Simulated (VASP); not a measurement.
# InF3 (R-3c) in VASP: further runs

One crystal, InF3, is run at these levels: r2SCAN; tasks: single point.

Everything below comes from runs of VASP 6.6.1. Logs are shortened: lines on timing, memory, paths and dates and some standing lists are left out, and cuts for length are marked.

### Step 1. Starting point

It takes space group R-3c (No. 167, trigonal). The conventional cell has a = 5.298 Å, b = 5.298 Å, c = 14.601 Å, α = 90.00°, β = 90.00°, γ = 120.00°. In (site symmetry -3) is surrounded by 6 F at 2.08 Å. Around F (site symmetry 2) lie 2 In at 2.08 Å.

The cell comes from a database or a generator and needn't be the stable form of this composition.

### Step 2. Single point, r2SCAN

POSCAR reads:

```
InF3
1.0
    2.6488367570      1.5293066147      4.8670944837
   -2.6488367570      1.5293066147      4.8670944837
    0.0000000000     -3.0586132294      4.8670944837
In F
2 6
Direct
    1.0000000000      1.0000000000      0.0000000000
    0.5000000000      0.5000000000      0.5000000000
    0.8828350200      0.2500000000      0.6171649800
    0.2500000000      0.6171649800      0.8828350200
    0.3828350200      0.1171649800      0.7500000000
    0.7500000000      0.3828350200      0.1171649800
    0.1171649800      0.7500000000      0.3828350200
    0.6171649800      0.8828350200      0.2500000000
```

INCAR.step1 reads:

```
PREC     = Accurate       # precision mode
ENCUT    = 520            # plane-wave cutoff, eV
ISMEAR   = 0              # smearing method
SIGMA    = 0.02           # smearing width, eV
LREAL    = False          # projectors in reciprocal space
LASPH    = True           # aspherical terms in the spheres
NELM     = 100            # most SCF steps
NBANDS   = 44             # bands
GGA      = PE             # functional
ALGO     = Normal         # electronic algorithm
EDIFF    = 1E-4           # SCF threshold, eV
LWAVE    = True           # write WAVECAR
LCHARG   = False          # write CHGCAR
```

INCAR.step2 reads:

```
PREC     = Accurate       # precision mode
ENCUT    = 520            # plane-wave cutoff, eV
EDIFF    = 1E-6           # SCF threshold, eV
ISMEAR   = 0              # smearing method
SIGMA    = 0.02           # smearing width, eV
LREAL    = False          # projectors in reciprocal space
LASPH    = True           # aspherical terms in the spheres
NELM     = 100            # most SCF steps
ALGO     = Normal         # electronic algorithm
ISIF     = 2              # what is computed and relaxed
LWAVE    = False          # write WAVECAR
LCHARG   = True           # write CHGCAR
METAGGA  = R2SCAN         # meta-GGA
LMIXTAU  = True         
LELF     = True           # ELF
LVHAR    = True         
NBANDS   = 44             # bands
ISTART   = 1
```

KPOINTS reads:

```
Automatic mesh
0
Gamma
  6 6 6
```

Potentials or basis: VASP PAW PBE potentials, release 64 (In_d, F).

The run is started by

```sh
> cat potpaw_PBE.64/In_d/POTCAR potpaw_PBE.64/F/POTCAR > POTCAR
> cp INCAR.step1 INCAR
> mpirun -np 1 vasp_std > vasp.out
> cp INCAR.step2 INCAR
> mpirun -np 1 vasp_std > vasp.out
```

OUTCAR:

```text
PREC = Accurate
   ENCUT = 520
   EDIFF = 1E-6
   ISMEAR = 0
   LREAL = False
   LASPH = True
   NELM = 100
   ISIF = 2
   METAGGA = R2SCAN
   ISTART = 1

 ion  position               nearest neighbor table
   1  0.000  0.000  0.000-   4 2.08   6 2.08   3 2.08   7 2.08   5 2.08   8 2.08   2 3.91   2 3.91
                             2 3.91   2 3.91   2 3.91   2 3.91
   2  0.500  0.500  0.500-   3 2.08   7 2.08   6 2.08   4 2.08   5 2.08   8 2.08   1 3.91   1 3.91
                             1 3.91   1 3.91   1 3.91   1 3.91
   3  0.883  0.250  0.617-   2 2.08   1 2.08
   4  0.250  0.617  0.883-   1 2.08   2 2.08
   5  0.383  0.117  0.750-   1 2.08   2 2.08
   6  0.750  0.383  0.117-   1 2.08   2 2.08
   7  0.117  0.750  0.383-   2 2.08   1 2.08
   8  0.617  0.883  0.250-   1 2.08   2 2.08

  LATTYP: Found a trigonal (rhomboedric) cell.
 ALAT       =     5.7483670377
 COS(alpha) =     0.5753301746

  Lattice vectors:

 A1 = (   2.6488367570,   1.5293066147,   4.8670944837)
 A2 = (  -2.6488367570,   1.5293066147,   4.8670944837)
 A3 = (   0.0000000000,  -3.0586132294,   4.8670944837)

Analysis of symmetry for initial positions (statically):
=====================================================================
 Subroutine PRICEL returns:
 Original cell was already a primitive cell.

 Routine SETGRP: Setting up the symmetry group for a
 trigonal (rhombohedral) supercell.

 Subroutine GETGRP returns: Found 12 space group operations
 (whereof  6 operations were pure point group operations)
 out of a pool of 12 trial point group operations.

The static configuration has the point symmetry S_6 .
 The point group associated with its full space group is D_3d.

Analysis of symmetry for dynamics (positions and initial velocities):
=====================================================================
 Subroutine PRICEL returns:
 Original cell was already a primitive cell.

 Routine SETGRP: Setting up the symmetry group for a
 trigonal (rhombohedral) supercell.

 Subroutine GETGRP returns: Found 12 space group operations
 (whereof  6 operations were pure point group operations)
 out of a pool of 12 trial point group operations.

The dynamic configuration has the point symmetry S_6 .
 The point group associated with its full space group is D_3d.

 Subroutine INISYM returns: Found 12 space group operations
 (whereof  6 operations are pure point group operations),
 and found     1 'primitive' translations

----------------------------------------------------------------------------------------

                                     Primitive cell

  volume of cell :     118.2962

  direct lattice vectors                    reciprocal lattice vectors
     2.648836757  1.529306615  4.867094484     0.188762104  0.108981852  0.068487130
    -2.648836757  1.529306615  4.867094484    -0.188762104  0.108981852  0.068487130
     0.000000000 -3.058613229  4.867094484     0.000000000 -0.217963703  0.068487130

  length of vectors
     5.748367038  5.748367038  5.748367038     0.228470267  0.228470267  0.228470267

  position of ions in fractional coordinates (direct lattice)
     0.000000000  0.000000000  0.000000000
     0.500000000  0.500000000  0.500000000
     0.882835020  0.250000000  0.617164980
     0.250000000  0.617164980  0.882835020
     0.382835020  0.117164980  0.750000000
     0.750000000  0.382835020  0.117164980
     0.117164980  0.750000000  0.382835020
     0.617164980  0.882835020  0.250000000

  ion indices of the primitive-cell ions
   primitive index   ion index
                 1           1
                 2           2
                 3           3
                 4           4
                 5           5
                 6           6
                 7           7
                 8           8

----------------------------------------------------------------------------------------

 KPOINTS: Automatic mesh

Automatic generation of k-mesh.
 Grid dimensions read from file:
 generate k-points for:    6    6    6

 Generating k-lattice:

  Cartesian coordinates                     Fractional coordinates (reciprocal lattice)
     0.031460351  0.018163642  0.011414522     0.166666667 -0.000000000  0.000000000
    -0.031460351  0.018163642  0.011414522    -0.000000000  0.166666667  0.000000000
     0.000000000 -0.036327284  0.011414522     0.000000000  0.000000000  0.166666667

  Length of vectors
     0.038078378  0.038078378  0.038078378

  Shift w.r.t. Gamma in fractional coordinates (k-lattice)
     0.000000000  0.000000000  0.000000000

 Subroutine IBZKPT returns following result:
 ===========================================

 Found     32 irreducible k-points:

 Following reciprocal coordinates:
            Coordinates               Weight
  0.000000  0.000000  0.000000      1.000000
  0.166667 -0.000000  0.000000      6.000000
  0.333333  0.000000  0.000000      6.000000
  0.500000  0.000000  0.000000      3.000000
  0.166667  0.166667  0.000000      6.000000
  0.333333  0.166667  0.000000     12.000000
[... 16 lines left out ...]
  0.500000  0.500000  0.166667      6.000000
 -0.333333  0.500000  0.166667     12.000000
 [... further k-points ...]
   k-points           NKPTS =     32   k-points in BZ     NKDIM =     32   number of bands    NBANDS=     44
   number of dos      NEDOS =    301   number of ions     NIONS =      8
   total plane-waves  NPLWV = 110592
   dimension x,y,z NGX =    48 NGY =   48 NGZ =   48
   dimension x,y,z NGXF=    96 NGYF=   96 NGZF=   96
   ions per type =               2   6
   NGX,Y,Z   is equivalent  to a cutoff of  13.88, 13.88, 13.88 a.u.
   NGXF,Y,Z  is equivalent  to a cutoff of  27.76, 27.76, 27.76 a.u.
 SYSTEM =  unknown system
   PREC   = accura    normal or accurate (medium, high low for compatibility)
   ISTART =      1    job   : 0-new  1-cont  2-samecut
   ICHARG =      0    charge: 1-file 2-atom 10-const
   ISPIN  =      1    spin polarized calculation?
   LNONCOLLINEAR =      F non collinear calculations
   LSORBIT =      F    spin-orbit coupling
   LASPH  =      T    aspherical Exc in radial PAW
   ENCUT  =  520.0 eV  38.22 Ry    6.18 a.u.  10.69 10.69 10.69*2*pi/ulx,y,z
   NELM   =    100;   NELMIN=  2; NELMDL=  0     # of ELM steps
   EDIFF  = 0.1E-05   stopping-criterion for ELM
   LREAL  =      F    real-space projection
   EDIFFG = 0.1E-04   stopping-criterion for IOM
   NSW    =      0    number of steps for IOM
   IBRION =     -1    ionic relax: 0-MD 1-quasi-New 2-CG
   NFREE  =      0    steps in history (QN), initial steepest desc. (CG)
   ISIF   =      2    stress and relaxation
   ISYM   =      2    0-nonsym 1-usesym 2-fastsym
   POTIM  = 0.5000    time-step for ionic-motion
   TEBEG  =    0.0;   TEEND  =   0.0 temperature during run
   PSTRESS=    0.0 pullay stress
   NELECT =      68.0000    total number of electrons
   NUPDOWN=      -1.0000    fix difference up-down
   EMIN   =  10.00;   EMAX   =-10.00  energy-range for DOS
   EFERMI =   0.00;   METHOD = LEGACY
   ISMEAR =     0;   SIGMA  =   0.02  broadening in eV -4-tet -1-fermi 0-gaus
   EFERMI_NEDOS =   21; number of points for ismear=-14 and -15
   IALGO  =     38    algorithm
   IMIX   =      4    mixing-type and parameters
     AMIX     =   0.40;   BMIX     =  1.00
     AMIX_MAG =   1.60;   BMIX_MAG =  1.00
  volume/ion in A,a.u.               =      14.79        99.79
  Fermi-wavevector in a.u.,A,eV,Ry     =   1.361197  2.572289 25.209641  1.852856
  Thomas-Fermi vector in A             =   2.487794
   LORBIT       =      0    0 simple, 1 ext, 2 COOP (PROOUT), +10 PAW based schemes
   METAGGA = R2SCAN    functional components
   LHFCALC =     F    Hartree Fock is set to
   AEXX    =    0.0000 exact exchange contribution
   IVDW    =     0    specifies the selected vdW correction
   LEPSILON=     F    determine dielectric tensor
   LRPA    =     F    only Hartree local field effects (RPA)
 non-spin polarized calculation
 Gauss-broadening in eV      SIGMA  =   0.02
  energy-cutoff  :      520.00
  volume of cell :      118.30
 maximum number of plane-waves:      3206
 NGX is ok and might be reduce to    48
   NGX = 21   NGY = 21   NGZ = 21

 number of electron      67.9999999 magnetization

 Free energy of the ion-electron system (eV)
  ---------------------------------------------------
  ext. energy  EPLUGINS =         0.00000000
  ---------------------------------------------------
  free energy    TOTEN  =       -85.98888274 eV

  energy without entropy =      -85.98888274  energy(sigma->0) =      -85.98888274

 E-fermi :  -1.6651     XC(G=0):  -9.7110

 val. band max:       -1.7569804142   @ k =   0.5000   0.5000   0.0000
 cond. band min:       3.3626968292   @ k =   0.0000   0.0000   0.0000
 fundamental gap:      5.1196772434
 Fermi energy:        -1.6651497787

 k-point     1 :       0.0000    0.0000    0.0000
  band No.  band energies     occupation
      1     -23.1939      2.00000
      2     -22.7899      2.00000
      3     -22.7899      2.00000
      4     -22.6773      2.00000
      5     -22.6139      2.00000
      6     -22.6139      2.00000
[... 36 lines left out ...]
     43      13.2019      0.00000
     44      13.5410      0.00000

 k-point     2 :       0.1667   -0.0000    0.0000
  band No.  band energies     occupation
      1     -23.1557      2.00000
      2     -22.7837      2.00000
      3     -22.7818      2.00000
      4     -22.6864      2.00000
      5     -22.6480      2.00000
      6     -22.6288      2.00000
[... 36 lines left out ...]
     43      13.1223      0.00000
     44      13.8176      0.00000

 k-point     3 :       0.3333    0.0000    0.0000
  band No.  band energies     occupation
      1     -23.0515      2.00000
      2     -22.7868      2.00000
      3     -22.7597      2.00000
      4     -22.7352      2.00000
      5     -22.6966      2.00000
      6     -22.6664      2.00000
[... 976 lines left out ...]
     43      13.7521      0.00000
     44      14.2227      0.00000

 k-point    24 :      -0.3333    0.5000    0.1667
  band No.  band energies     occupation
      1     -22.9643      2.00000
      2     -22.8879      2.00000
      3     -22.7567      2.00000
      4     -22.7168      2.00000
      5     -22.6917      2.00000
      6     -22.6771      2.00000
[... 36 lines left out ...]
     43      13.9813      0.00000
     44      14.2115      0.00000

 [... further k-points ...]
[... 5 lines left out ...]
  --------------------------------------------------------------------------------------
  -------------------------------------------------------------------------------------
  Total        0.4933411      0.4933411      0.5486934      0.0000000      0.0000000      0.0000000
  in kB        6.6817017      6.6817017      7.4313809      0.0000000      0.0000000      0.0000000
  external PRESSURE =       6.9315948 kB  Pullay stress =       0.0000000 kB

 VOLUME and BASIS-vectors are now :
 -----------------------------------------------------------------------------
  energy-cutoff  :      520.00
  volume of cell :      118.30
      direct lattice vectors                 reciprocal lattice vectors
     2.648836757  1.529306615  4.867094484     0.188762104  0.108981852  0.068487130
    -2.648836757  1.529306615  4.867094484    -0.188762104  0.108981852  0.068487130
     0.000000000 -3.058613229  4.867094484     0.000000000 -0.217963703  0.068487130

 POSITION                                       TOTAL-FORCE (eV/Angst)
 -----------------------------------------------------------------------------------
      0.00000      0.00000      0.00000        -0.000000      0.000000      0.000000
      0.00000      0.00000      7.30064        -0.000000      0.000000      0.000000
      1.67628     -0.15522      8.51742         0.027587      0.047783      0.000000
     -0.97256     -1.37409      8.51742         0.027587     -0.047783      0.000000
      0.70372     -1.52931      6.08387         0.055175      0.000000      0.000000
      0.97256      1.37409      6.08387        -0.027587      0.047783      0.000000
     -1.67628      0.15522      6.08387        -0.027587     -0.047783      0.000000
     -0.70372      1.52931      8.51742        -0.055175      0.000000     -0.000000
 -----------------------------------------------------------------------------------
    total drift:                               -0.000000      0.000000     -0.000000

  FREE ENERGIE OF THE ION-ELECTRON SYSTEM (eV)
  ---------------------------------------------------
  free  energy   TOTEN  =       -85.9888827408 eV

  energy  without entropy=      -85.9888827408  energy(sigma->0) =      -85.98888274
```

Wall time 15 min (1 thread of AMD EPYC 9R45 (Zen 5), shared host); peak memory 0.4 GiB.

What came out:

| Property | Result |
| --- | --- |
| Free energy | -85.9889 eV |
| Pressure | 0.7 GPa |
| Largest force | 0.055 eV/Å |
| Band gap on the k mesh | 5.12 eV, indirect (least direct gap 5.17 eV) |

Forces on the atoms (eV/Å):
```
In   0.000  0.000  0.000
In   0.000  0.000  0.000
F    0.028  0.048  0.000
F    0.028 -0.048  0.000
F    0.055  0.000  0.000
F   -0.028  0.048  0.000
F   -0.028 -0.048  0.000
F   -0.055  0.000  0.000
```

Caveat: the PAW data sets were made with another functional, which shifts forces and pressure a little; spin-orbit coupling is left out, which moves the levels of the heavy elements. A k mesh can miss the band edges.

### Step 3. Single point, r2SCAN

This run uses another cell than the first one, of 14.39 Å³/atom, 0.973 times its volume.

POSCAR reads:

```
InF3
1.0
    2.6021411800      1.5023469100      4.9075061300
   -2.6021411800      1.5023469100      4.9075061300
    0.0000000000     -3.0046938200      4.9075061300
In F
2 6
Direct
    1.0000000000      1.0000000000      0.0000000000
    0.5000000000      0.5000000000      0.5000000000
    0.8957092200      0.2500000000      0.6042907800
    0.2500000000      0.6042907800      0.8957092200
    0.3957092200      0.1042907800      0.7500000000
    0.7500000000      0.3957092200      0.1042907800
    0.1042907800      0.7500000000      0.3957092200
    0.6042907800      0.8957092200      0.2500000000
```

INCAR.step1 reads:

```
  PREC = Accurate
  ENCUT = 520
  ISMEAR = 0
  SIGMA = 0.1
  LREAL = F
  LASPH = T
  NELM = 100
  NBANDS = 44
  GGA = PE
  ALGO = Normal
  EDIFF = 1E-4
  LWAVE = T
  LCHARG = F
```

INCAR.step2 reads:

```
  PREC = Accurate
  ENCUT = 520
  EDIFF = 1E-7
  ISMEAR = 0
  SIGMA = 0.1
  LREAL = F
  LASPH = T
  NELM = 100
  ALGO = Normal
  ISIF = 2
  LWAVE = F
  LCHARG = F
  METAGGA = R2SCAN
  LMIXTAU = T
  NBANDS = 44
  ISTART = 1
```

KPOINTS is that of step 2.

Potentials or basis: VASP PAW PBE potentials, release 64 (In_d, F).

The run is started by

```sh
> cat potpaw_PBE.64/In_d/POTCAR potpaw_PBE.64/F/POTCAR > POTCAR
> cp INCAR.step1 INCAR
> mpirun -np 1 vasp_std > vasp.out
> cp INCAR.step2 INCAR
> mpirun -np 1 vasp_std > vasp.out
```

Wall time 14 min (1 thread of Intel Xeon 6975P-C (Granite Rapids), shared host); peak memory 0.43 GiB.

Results (log left out):

```
Free energy            : -85.9832 eV
Pressure               : 0.2 GPa
Largest force          : 0.012 eV/Å
Band gap on the k mesh : 5.07 eV, indirect (least direct gap 5.10 eV)
```

Forces on the atoms (eV/Å):
```
In   0.000  0.000  0.000
In   0.000  0.000  0.000
F   -0.006 -0.010  0.000
F   -0.006  0.010  0.000
F   -0.012  0.000  0.000
F    0.006 -0.010  0.000
F    0.006  0.010  0.000
F    0.012  0.000  0.000
```

Levels at points of the mesh, in eV from the valence-band top:
```csv
k point,band 31,band 32,band 33,band 34,band 35,band 36,band 37,band 38
"(0.00, 0.00, 0.00)",-0.15,-0.15,-0.03,-0.03,5.07,10.72,11.69,12.88
"(0.50, 0.00, 0.00)",-0.27,-0.27,-0.14,-0.14,7.75,7.75,12.25,12.25
"(0.50, 0.50, 0.00)",-0.27,-0.20,-0.09,0.00,7.65,9.30,10.73,11.75
"(0.50, 0.50, 0.50)",-0.13,-0.13,-0.13,-0.13,7.53,7.53,12.97,12.97
```

Caveat: the PAW data sets were made with another functional, which shifts forces and pressure a little; spin-orbit coupling is left out, which moves the levels of the heavy elements.
